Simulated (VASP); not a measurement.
# Ta3Ru2 (P4mm) in VASP: single point with PBEsol

Aim: the single point of Ta3Ru2 with PBEsol.

All numbers are computed with VASP 6.6.1; they aren't measurements. Logs are shortened: lines on timing, memory, paths and dates and some standing lists are left out, and cuts for length are marked.

## 1. The cell of the first run

It takes space group P4mm (No. 99, tetragonal). The conventional cell has a = 3.189 Å, b = 3.189 Å, c = 15.336 Å, α = 90.00°, β = 90.00°, γ = 90.00°. Within 3.7 Å of Ta (site symmetry 4mm) lie 4 Ru at 2.78 Å and 10 Ta at 2.79 to 3.19 Å. Ta (site symmetry 4mm) has 10 Ta at 2.62 to 3.19 Å and 4 Ru at 2.78 Å within 3.5 Å. Ta (site symmetry 4mm) has 8 Ru at 2.71 to 2.72 Å and 6 Ta at 3.05 to 3.19 Å within 3.6 Å. Within 3.6 Å of Ta (site symmetry 4mm) lie 8 Ru at 2.72 Å and 6 Ta at 3.05 to 3.19 Å. Ta (site symmetry 4mm) has 8 Ru at 2.71 to 2.72 Å and 6 Ta at 3.05 to 3.19 Å within 3.6 Å. Within 3.5 Å of Ta (site symmetry 4mm) lie 12 Ta at 2.62 to 3.19 Å and 2 Ru at 2.96 to 3.26 Å. Within 3.6 Å of Ru (site symmetry 4mm) lie 9 Ta at 2.71 to 2.96 Å and 5 Ru at 3.03 to 3.19 Å. Ru (site symmetry 4mm) has 8 Ta at 2.72 Å and 6 Ru at 3.03 to 3.19 Å within 3.6 Å.

## 2. Single point, PBEsol (the distance across one plane changed)

Input file INCAR:

```
SYSTEM = Ta3Ru2
  PREC = Accurate
  ENCUT = 500
  EDIFF = 1E-6
  ISMEAR = 0
  SIGMA = 0.15
  LREAL = .FALSE.
  LASPH = .TRUE.
  NELM = 120
  ALGO = Normal
  ISIF = 2
  LWAVE = .FALSE.
  LCHARG = .FALSE.
  GGA = PS
  NBANDS = 72
  GGA_COMPAT = .FALSE.
```

Input file KPOINTS:

```
Automatic mesh
0
G
  12 12 3
  0 0 0
```

Input file POSCAR:

```
Ta3Ru2
1.0
   -3.1889496264      0.0000000000      0.0000000000
    0.0000000000     -3.1889496264      0.0000000000
    0.0000000000      0.0000000000     15.3359032188
Ta Ru
6 4
Direct
    1.0000000000      0.0000000000      0.8592931212
    1.0000000000      0.0000000000      0.0534187264
    1.0000000000      1.0000000000      0.2572889246
    1.0000000000      1.0000000000      0.4563559238
    1.0000000000      1.0000000000      0.6554229230
    0.5000000000      0.5000000000      0.9661368932
    0.5000000000      0.5000000000      0.1594276525
    0.5000000000      0.5000000000      0.3570423837
    0.5000000000      0.5000000000      0.5556694639
    0.5000000000      0.5000000000      0.7532841951
```

Potentials or basis: VASP PAW PBE potentials, release 64 (Ta_pv, Ru_pv).

The run is started by

```console
cat potpaw_PBE.64/Ta_pv/POTCAR potpaw_PBE.64/Ru_pv/POTCAR > POTCAR
mpirun -np 1 vasp_std > vasp.out
```

OUTCAR:

```text
SYSTEM = Ta3Ru2
   PREC = Accurate
   ENCUT = 500
   EDIFF = 1E-6
   ISMEAR = 0
   LREAL = .FALSE.
   LASPH = .TRUE.
   NELM = 120
   ISIF = 2
   GGA = PS

 ion  position               nearest neighbor table
   1  0.000  0.000  0.859-  10 2.78  10 2.78  10 2.78  10 2.78   6 2.79   6 2.79   6 2.79   6 2.79
                             2 2.98   5 3.13
   2  0.000  0.000  0.053-   6 2.62   6 2.62   6 2.62   6 2.62   7 2.78   7 2.78   7 2.78   7 2.78
                             1 2.98   3 3.13
   3  0.000  0.000  0.257-   7 2.71   7 2.71   7 2.71   7 2.71   8 2.72   8 2.72   8 2.72   8 2.72
                             4 3.05   2 3.13
   4  0.000  0.000  0.456-   8 2.72   8 2.72   8 2.72   8 2.72   9 2.72   9 2.72   9 2.72   9 2.72
                             3 3.05   5 3.05
   5  0.000  0.000  0.655-  10 2.71  10 2.71  10 2.71  10 2.71   9 2.72   9 2.72   9 2.72   9 2.72
                             4 3.05   1 3.13
   6  0.500  0.500  0.966-   2 2.62   2 2.62   2 2.62   2 2.62   1 2.79   1 2.79   1 2.79   1 2.79
                             7 2.96  10 3.26
   7  0.500  0.500  0.159-   3 2.71   3 2.71   3 2.71   3 2.71   2 2.78   2 2.78   2 2.78   2 2.78
                             6 2.96   8 3.03
   8  0.500  0.500  0.357-   4 2.72   4 2.72   4 2.72   4 2.72   3 2.72   3 2.72   3 2.72   3 2.72
                             7 3.03   9 3.05
   9  0.500  0.500  0.556-   4 2.72   4 2.72   4 2.72   4 2.72   5 2.72   5 2.72   5 2.72   5 2.72
                            10 3.03   8 3.05
  10  0.500  0.500  0.753-   5 2.71   5 2.71   5 2.71   5 2.71   1 2.78   1 2.78   1 2.78   1 2.78
                             9 3.03   6 3.26

  LATTYP: Found a simple tetragonal cell.
 ALAT       =     3.1889496264
 C/A-ratio  =     4.8090766602

  Lattice vectors:

 A1 = (  -3.1889496264,   0.0000000000,   0.0000000000)
 A2 = (   0.0000000000,  -3.1889496264,   0.0000000000)
 A3 = (   0.0000000000,   0.0000000000,  15.3359032188)

Analysis of symmetry for initial positions (statically):
=====================================================================
 Subroutine PRICEL returns:
 Original cell was already a primitive cell.

 Routine SETGRP: Setting up the symmetry group for a
 simple tetragonal supercell.

 Subroutine GETGRP returns: Found  8 space group operations
 (whereof  8 operations were pure point group operations)
 out of a pool of 16 trial point group operations.

The static configuration has the point symmetry C_4v.

Analysis of symmetry for dynamics (positions and initial velocities):
=====================================================================
 Subroutine PRICEL returns:
 Original cell was already a primitive cell.

 Routine SETGRP: Setting up the symmetry group for a
 simple tetragonal supercell.

 Subroutine GETGRP returns: Found  8 space group operations
 (whereof  8 operations were pure point group operations)
 out of a pool of 16 trial point group operations.

The dynamic configuration has the point symmetry C_4v.

 Subroutine INISYM returns: Found  8 space group operations
 (whereof  8 operations are pure point group operations),
 and found     1 'primitive' translations

----------------------------------------------------------------------------------------

                                     Primitive cell

  volume of cell :     155.9569

  direct lattice vectors                    reciprocal lattice vectors
    -3.188949626  0.000000000  0.000000000    -0.313582877  0.000000000  0.000000000
     0.000000000 -3.188949626  0.000000000     0.000000000 -0.313582877  0.000000000
     0.000000000  0.000000000 15.335903219     0.000000000  0.000000000  0.065206463

  length of vectors
     3.188949626  3.188949626 15.335903219     0.313582877  0.313582877  0.065206463

  position of ions in fractional coordinates (direct lattice)
     0.000000000  0.000000000  0.859293121
     0.000000000  0.000000000  0.053418726
     0.000000000  0.000000000  0.257288925
     0.000000000  0.000000000  0.456355924
     0.000000000  0.000000000  0.655422923
     0.500000000  0.500000000  0.966136893
     0.500000000  0.500000000  0.159427652
     0.500000000  0.500000000  0.357042384
     0.500000000  0.500000000  0.555669464
     0.500000000  0.500000000  0.753284195

  ion indices of the primitive-cell ions
   primitive index   ion index
                 1           1
                 2           2
                 3           3
                 4           4
                 5           5
                 6           6
                 7           7
                 8           8
                 9           9
                10          10

----------------------------------------------------------------------------------------

 KPOINTS: Automatic mesh

Automatic generation of k-mesh.
 Grid dimensions read from file:
 generate k-points for:   12   12    3

 Generating k-lattice:

  Cartesian coordinates                     Fractional coordinates (reciprocal lattice)
    -0.026131906  0.000000000  0.000000000     0.083333333  0.000000000  0.000000000
     0.000000000 -0.026131906  0.000000000     0.000000000  0.083333333  0.000000000
     0.000000000  0.000000000  0.021735488     0.000000000  0.000000000  0.333333333

  Length of vectors
     0.026131906  0.026131906  0.021735488

  Shift w.r.t. Gamma in fractional coordinates (k-lattice)
     0.000000000  0.000000000  0.000000000

 Subroutine IBZKPT returns following result:
 ===========================================

 Found     56 irreducible k-points:

 Following reciprocal coordinates:
            Coordinates               Weight
  0.000000  0.000000  0.000000      1.000000
  0.083333  0.000000  0.000000      4.000000
  0.166667  0.000000  0.000000      4.000000
  0.250000  0.000000  0.000000      4.000000
  0.333333  0.000000  0.000000      4.000000
  0.416667  0.000000  0.000000      4.000000
[... 16 lines left out ...]
  0.333333  0.333333  0.000000      4.000000
  0.416667  0.333333  0.000000      8.000000
 [... further k-points ...]
   k-points           NKPTS =     56   k-points in BZ     NKDIM =     56   number of bands    NBANDS=     72
   number of dos      NEDOS =    301   number of ions     NIONS =     10
   total plane-waves  NPLWV =  64512
   dimension x,y,z NGX =    24 NGY =   24 NGZ =  112
   dimension x,y,z NGXF=    48 NGYF=   48 NGZF=  224
   ions per type =               6   4
   NGX,Y,Z   is equivalent  to a cutoff of  12.51, 12.51, 12.14 a.u.
   NGXF,Y,Z  is equivalent  to a cutoff of  25.02, 25.02, 24.28 a.u.
 SYSTEM =  Ta3Ru2
   PREC   = accura    normal or accurate (medium, high low for compatibility)
   ISTART =      0    job   : 0-new  1-cont  2-samecut
   ICHARG =      2    charge: 1-file 2-atom 10-const
   ISPIN  =      1    spin polarized calculation?
   LNONCOLLINEAR =      F non collinear calculations
   LSORBIT =      F    spin-orbit coupling
   LASPH  =      T    aspherical Exc in radial PAW
   ENCUT  =  500.0 eV  36.75 Ry    6.06 a.u.   5.81  5.81 27.96*2*pi/ulx,y,z
   NELM   =    120;   NELMIN=  2; NELMDL= -5     # of ELM steps
   EDIFF  = 0.1E-05   stopping-criterion for ELM
   LREAL  =      F    real-space projection
   EDIFFG = 0.1E-04   stopping-criterion for IOM
   NSW    =      0    number of steps for IOM
   IBRION =     -1    ionic relax: 0-MD 1-quasi-New 2-CG
   NFREE  =      0    steps in history (QN), initial steepest desc. (CG)
   ISIF   =      2    stress and relaxation
   ISYM   =      2    0-nonsym 1-usesym 2-fastsym
   POTIM  = 0.5000    time-step for ionic-motion
   TEBEG  =    0.0;   TEEND  =   0.0 temperature during run
   PSTRESS=    0.0 pullay stress
   NELECT =     122.0000    total number of electrons
   NUPDOWN=      -1.0000    fix difference up-down
   EMIN   =  10.00;   EMAX   =-10.00  energy-range for DOS
   EFERMI =   0.00;   METHOD = LEGACY
   ISMEAR =     0;   SIGMA  =   0.15  broadening in eV -4-tet -1-fermi 0-gaus
   EFERMI_NEDOS =   21; number of points for ismear=-14 and -15
   IALGO  =     38    algorithm
   IMIX   =      4    mixing-type and parameters
     AMIX     =   0.40;   BMIX     =  1.00
     AMIX_MAG =   1.60;   BMIX_MAG =  1.00
  volume/ion in A,a.u.               =      15.60       105.24
  Fermi-wavevector in a.u.,A,eV,Ry     =   1.508435  2.850528 30.958365  2.275376
  Thomas-Fermi vector in A             =   2.618889
   LORBIT       =      0    0 simple, 1 ext, 2 COOP (PROOUT), +10 PAW based schemes
   GGA     = PS    functional components
   LHFCALC =     F    Hartree Fock is set to
   AEXX    =    0.0000 exact exchange contribution
   IVDW    =     0    specifies the selected vdW correction
   LEPSILON=     F    determine dielectric tensor
   LRPA    =     F    only Hartree local field effects (RPA)
 non-spin polarized calculation
 Gauss-broadening in eV      SIGMA  =   0.15
  energy-cutoff  :      500.00
  volume of cell :      155.96
 maximum number of plane-waves:      4008
 NGX is ok and might be reduce to    24
   NGX = 11   NGY = 11   NGZ = 55

 number of electron     121.9999979 magnetization

 Free energy of the ion-electron system (eV)
  ---------------------------------------------------
  ext. energy  EPLUGINS =         0.00000000
  ---------------------------------------------------
  free energy    TOTEN  =      -118.08653674 eV

  energy without entropy =     -117.98537868  energy(sigma->0) =     -118.03595771

 E-fermi :   8.9458     XC(G=0): -13.4719

 val. band max:        8.9432470095   @ k =   0.5000   0.5000   0.3333
 cond. band min:       8.9461199595   @ k =   0.5000   0.0833   0.0000
 fundamental gap:      0.0028729500
 Fermi energy:         8.9457939498

 k-point     1 :       0.0000    0.0000    0.0000
  band No.  band energies     occupation
      1     -34.2768      2.00000
      2     -34.2028      2.00000
      3     -34.2000      2.00000
      4     -34.2000      2.00000
      5     -34.1852      2.00000
      6     -34.1852      2.00000
[... 64 lines left out ...]
     71      10.3679      0.00000
     72      10.6405      0.00000
[... 1723 lines left out ...]
     71      11.0657      0.00000
     72      12.0614      0.00000

 [... further k-points ...]
[... 5 lines left out ...]
  --------------------------------------------------------------------------------------
  -------------------------------------------------------------------------------------
  Total        4.3360713      4.3360713      8.5690881      0.0000000      0.0000000      0.0000000
  in kB       44.5453446     44.5453446     88.0319882      0.0000000      0.0000000      0.0000000
  external PRESSURE =      59.0408924 kB  Pullay stress =       0.0000000 kB

 VOLUME and BASIS-vectors are now :
 -----------------------------------------------------------------------------
  energy-cutoff  :      500.00
  volume of cell :      155.96
      direct lattice vectors                 reciprocal lattice vectors
    -3.188949626  0.000000000  0.000000000    -0.313582877  0.000000000  0.000000000
     0.000000000 -3.188949626  0.000000000     0.000000000 -0.313582877  0.000000000
     0.000000000  0.000000000 15.335903219     0.000000000  0.000000000  0.065206463

 POSITION                                       TOTAL-FORCE (eV/Angst)
 -----------------------------------------------------------------------------------
      0.00000      0.00000     13.17804        -0.000000      0.000000     -0.749273
      0.00000      0.00000      0.81922        -0.000000      0.000000      2.943231
      0.00000      0.00000      3.94576         0.000000      0.000000     -0.161327
      0.00000      0.00000      6.99863        -0.000000      0.000000     -0.070854
      0.00000      0.00000     10.05150        -0.000000      0.000000      0.150010
     -1.59447     -1.59447     14.81658        -0.000000     -0.000000     -3.267105
     -1.59447     -1.59447      2.44497        -0.000000      0.000000      1.073096
     -1.59447     -1.59447      5.47557        -0.000000     -0.000000      0.115885
     -1.59447     -1.59447      8.52169        -0.000000     -0.000000      0.052052
     -1.59447     -1.59447     11.55229        -0.000000      0.000000     -0.085715
 -----------------------------------------------------------------------------------
    total drift:                               -0.000000      0.000000     -0.000144

  FREE ENERGIE OF THE ION-ELECTRON SYSTEM (eV)
  ---------------------------------------------------
  free  energy   TOTEN  =      -118.0865367426 eV

  energy  without entropy=     -117.9853786817  energy(sigma->0) =     -118.03595771
```

Run time: 14 min. Hardware: 1 thread of Intel Xeon Platinum 8488C (Sapphire Rapids), shared host; peak memory 0.52 GiB.

What came out:

- Free energy: -118.0865 eV
- Pressure: 5.9 GPa
- Largest force: 3.267 eV/Å
- Band gap on the k mesh: zero (bands 61 and 62 overlap by 0.55 eV)

Forces on the atoms (eV/Å):
```
Ta   0.000  0.000 -0.749
Ta   0.000  0.000  2.943
Ta   0.000  0.000 -0.161
Ta   0.000  0.000 -0.071
Ta   0.000  0.000  0.150
Ta   0.000  0.000 -3.267
Ru   0.000  0.000  1.073
Ru   0.000  0.000  0.116
Ru   0.000  0.000  0.052
Ru   0.000  0.000 -0.086
```

Caveat: the cell differs from its parent crystal (the distance across one plane changed); the cell stands under pressure; the PAW data sets were made with another functional, which shifts forces and pressure a little; spin-orbit coupling is left out, which moves the levels of the heavy elements.
